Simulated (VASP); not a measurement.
# ZrOs (Cmmm) in VASP: a series of runs, part 2 of 2

VASP 6.6.1.

### Step 5. Single point, PBEsol (strain +0.0562 x Voigt [0, 0, 0, 0, 0, 1])

INCAR reads:

```
SYSTEM = ZrOs
PREC = Accurate
ENCUT = 520
EDIFF = 1E-7
ISMEAR = 0
SIGMA = 0.15
LREAL = .False.
LASPH = .True.
NELM = 100
ALGO = Fast
ISIF = 2
LWAVE = .False.
LCHARG = .True.
GGA = PS
LELF = .True.
LVHAR = .True.
NBANDS = 17
```

KPOINTS reads:

```
regular mesh
0
Gamma
  14 14 14
  0 0 0
```

POSCAR reads:

```
ZrOs
1.0
    3.2630000000      0.0916903000      0.0000000000
    0.0916903000      3.2630000000      0.0000000000
    0.0000000000      0.0000000000      3.2630000000
Zr Os
1 1
Direct
    0.5000000000      0.5000000000      0.5000000000
    0.0000000000      0.0000000000      0.0000000000
```

Potentials or basis: VASP PAW PBE potentials, release 64 (Zr_sv, Os).

Started as:

```sh
$ cat potpaw_PBE.64/Zr_sv/POTCAR potpaw_PBE.64/Os/POTCAR > POTCAR
$ mpirun -np 1 vasp_std > vasp.out
```

OUTCAR:

```text
SYSTEM = ZrOs
   PREC = Accurate
   ENCUT = 520
   EDIFF = 1E-7
   ISMEAR = 0
   LREAL = .False.
   LASPH = .True.
   NELM = 100
   ISIF = 2
   GGA = PS

 ion  position               nearest neighbor table
   1  0.500  0.500  0.500-   2 2.77   2 2.77   2 2.77   2 2.77   2 2.88   2 2.88   2 2.88   2 2.88

   2  0.000  0.000  0.000-   1 2.77   1 2.77   1 2.77   1 2.77   1 2.88   1 2.88   1 2.88   1 2.88

  LATTYP: Found a base centered orthorhombic cell.
 ALAT       =     4.4849091882
 B/A-ratio  =     1.0578248791
 C/A-ratio  =     0.7275509633

  Lattice vectors:

 A1 = (  -0.0916903000,  -3.2630000000,   0.0000000000)
 A2 = (   3.2630000000,   0.0916903000,   0.0000000000)
 A3 = (   0.0000000000,   0.0000000000,   3.2630000000)

Analysis of symmetry for initial positions (statically):
=====================================================================
 Subroutine PRICEL returns:
 Original cell was already a primitive cell.

 Routine SETGRP: Setting up the symmetry group for a
 base centered orthorhombic supercell.

 Subroutine GETGRP returns: Found  8 space group operations
 (whereof  8 operations were pure point group operations)
 out of a pool of  8 trial point group operations.

The static configuration has the point symmetry D_2h.

Analysis of symmetry for dynamics (positions and initial velocities):
=====================================================================
 Subroutine PRICEL returns:
 Original cell was already a primitive cell.

 Routine SETGRP: Setting up the symmetry group for a
 base centered orthorhombic supercell.

 Subroutine GETGRP returns: Found  8 space group operations
 (whereof  8 operations were pure point group operations)
 out of a pool of  8 trial point group operations.

The dynamic configuration has the point symmetry D_2h.

 Subroutine INISYM returns: Found  8 space group operations
 (whereof  8 operations are pure point group operations),
 and found     1 'primitive' translations

[... 115 lines left out ...]
  volume/ion in A,a.u.               =      17.36       117.13
  Fermi-wavevector in a.u.,A,eV,Ry     =   1.362225  2.574232 25.247737  1.855656
  Thomas-Fermi vector in A             =   2.488733
   LORBIT       =      0    0 simple, 1 ext, 2 COOP (PROOUT), +10 PAW based schemes
   GGA     = PS    functional components
   LHFCALC =     F    Hartree Fock is set to
   AEXX    =    0.0000 exact exchange contribution
   IVDW    =     0    specifies the selected vdW correction
   LEPSILON=     F    determine dielectric tensor
   LRPA    =     F    only Hartree local field effects (RPA)
 non-spin polarized calculation
 RMM-DIIS sequential band-by-band and
 Gauss-broadening in eV      SIGMA  =   0.15
  energy-cutoff  :      520.00
  volume of cell :       34.71
 maximum number of plane-waves:       952
   NGX = 13   NGY = 13   NGZ = 13

 number of electron      20.0000000 magnetization

 Free energy of the ion-electron system (eV)
  ---------------------------------------------------
  ext. energy  EPLUGINS =         0.00000000
  ---------------------------------------------------
  free energy    TOTEN  =       -22.38676976 eV

  energy without entropy =      -22.38309008  energy(sigma->0) =      -22.38492992

 E-fermi :   9.6658     XC(G=0): -12.7658

 val. band max:        9.6610531447   @ k =   0.5000   0.1429   0.0000
 cond. band min:       9.6738561370   @ k =   0.1429   0.0000   0.5000
 fundamental gap:      0.0128029923
 Fermi energy:         9.6657512961

 k-point     1 :       0.0000    0.0000    0.0000
  band No.  band energies     occupation
      1     -38.9466      2.00000
      2     -16.8559      2.00000
      3     -16.8365      2.00000
      4     -16.8161      2.00000
      5       1.6994      2.00000
      6       4.4736      2.00000
[... 457 lines left out ...]
      4     -16.8145      2.00000
      5       3.4942      2.00000
      6       5.2791      2.00000
[... 9 lines left out ...]
     16      15.9832      0.00000
     17      21.4169      0.00000

 [... further k-points ...]

------------------------ aborting loop because EDIFF is reached ----------------------------------------

  FORCE on cell =-STRESS in cart. coord.  units (eV):
  Direction    XX          YY          ZZ          XY          YZ          ZX
  --------------------------------------------------------------------------------------
  -------------------------------------------------------------------------------------
  Total       -0.5771791     -0.5771791     -0.5178717     -1.1308084      0.0000000      0.0000000
  in kB      -26.6387006    -26.6387006    -23.9014672    -52.1904983      0.0000000      0.0000000
  external PRESSURE =     -25.7262894 kB  Pullay stress =       0.0000000 kB

 VOLUME and BASIS-vectors are now :
 -----------------------------------------------------------------------------
  energy-cutoff  :      520.00
  volume of cell :       34.71
      direct lattice vectors                 reciprocal lattice vectors
     3.263000000  0.091690300  0.000000000     0.306708622 -0.008618512  0.000000000
     0.091690300  3.263000000  0.000000000    -0.008618512  0.306708622  0.000000000
     0.000000000  0.000000000  3.263000000     0.000000000  0.000000000  0.306466442

 POSITION                                       TOTAL-FORCE (eV/Angst)
 -----------------------------------------------------------------------------------
      1.67735      1.67735      1.63150         0.000000      0.000000      0.000000
      0.00000      0.00000      0.00000        -0.000000      0.000000      0.000000
 -----------------------------------------------------------------------------------
    total drift:                                0.000000     -0.000000     -0.000000

  FREE ENERGIE OF THE ION-ELECTRON SYSTEM (eV)
  ---------------------------------------------------
  free  energy   TOTEN  =       -22.3867697589 eV

  energy  without entropy=      -22.3830900831  energy(sigma->0) =      -22.38492992
```

OSZICAR:

```text
N       E                     dE             d eps       ncg     rms          rms(c)
DAV:   1     0.148264966323E+03    0.14826E+03   -0.10605E+04 16192   0.116E+03
DAV:   2    -0.140763871017E+02   -0.16234E+03   -0.15487E+03 17486   0.348E+02
DAV:   3    -0.231052236086E+02   -0.90288E+01   -0.89126E+01 25568   0.678E+01
[... 18 lines left out ...]
RMM:  22    -0.223867692177E+02   -0.28673E-06   -0.22767E-06 14402   0.516E-03    0.127E-04
RMM:  23    -0.223867694199E+02   -0.20218E-06   -0.16436E-06 13241   0.430E-03    0.740E-05
RMM:  24    -0.223867695707E+02   -0.15084E-06   -0.12027E-06 12275   0.364E-03    0.802E-05
RMM:  25    -0.223867696771E+02   -0.10641E-06   -0.89692E-07 11610   0.312E-03    0.584E-05
RMM:  26    -0.223867697589E+02   -0.81825E-07   -0.66511E-07 10855   0.267E-03
   1 F= -.22386770E+02 E0= -.22384930E+02  d E =-.367968E-02
```

stdout:

```text
POSCAR found type information on POSCAR ZrOs
 POSCAR found :  2 types and       2 ions
 scaLAPACK will be used
[... 81 lines left out ...]
 num prob  num prob  num prob  num prob  num prob  num prob  num prob  num prob  num prob  num prob  num prob  num prob WARNING in EDDRMM: call to ZHEGV failed, returncode =   6  3     15
 num prob  num prob  num prob  num prob  num prob WARNING in EDDRMM: call to ZHEGV failed, returncode =   6  3      9
 num prob  num prob  num prob  num prob  num prob  num prob  num prob  num prob  num prob  num prob  num prob  num prob WARNING in EDDRMM: call to ZHEGV failed, returncode =   6  3      7
 num prob  num prob  num prob  num prob  num prob  num prob  num prob  n
```

It took 12 min on 1 thread of Oxide Virtual Turin-like, shared host; peak memory 0.35 GiB.

Results:

```yaml
Free_energy: -22.3868 eV
Pressure: -2.6 GPa
Band_gap_on_the_k_mesh: zero (bands 10 and 11 overlap by 1.37 eV)
```

Stress tensor (GPa, compression positive):
```
-2.66 -5.22  0.00
-5.22 -2.66  0.00
 0.00  0.00 -2.39
```

Caveat: the cell differs from its parent crystal (strain +0.0562 x Voigt [0, 0, 0, 0, 0, 1]); the PAW data sets were made with another functional, which shifts forces and pressure a little; spin-orbit coupling is left out, which moves the levels of the heavy elements.

### Step 6. The runs side by side

| cell | further INCAR settings | gap on the mesh (eV) | pressure (GPa) |
| --- | --- | --- | --- |
| a = 3.265, b = 3.265, c = 3.263 Å, angles 90.0, 90.0, 94.3°, 2 atoms | ALGO = Fast; EDIFF = 1e-07; NBANDS = 17 | none | -2.1 |
| a = 3.270, b = 3.270, c = 3.263 Å, angles 90.0, 90.0, 82.5°, 2 atoms | ALGO = Fast; EDIFF = 1e-06; NBANDS = 17 | none | 0.0 |
| a = 3.267, b = 3.267, c = 3.263 Å, angles 90.0, 90.0, 84.6°, 2 atoms | ALGO = Fast; EDIFF = 1e-06; NBANDS = 17 | none | -1.5 |
| a = 3.264, b = 3.264, c = 3.263 Å, angles 90.0, 90.0, 86.8°, 2 atoms | ALGO = Fast; EDIFF = 1e-07; NBANDS = 17 | none | -2.6 |

Alike in all rows: task single point; level PBEsol; potentials or basis VASP PAW PBE potentials, release 64 (Zr_sv, Os); no spin polarisation; k mesh 14 × 14 × 14; cutoff (eV) 520; smearing gaussian 0.15 eV.

Caveats: the PAW data sets were made with another functional, which shifts forces and pressure a little; spin-orbit coupling is left out, which moves the levels of the heavy elements.

Absolute energies hang on the potentials; compare differences alone.
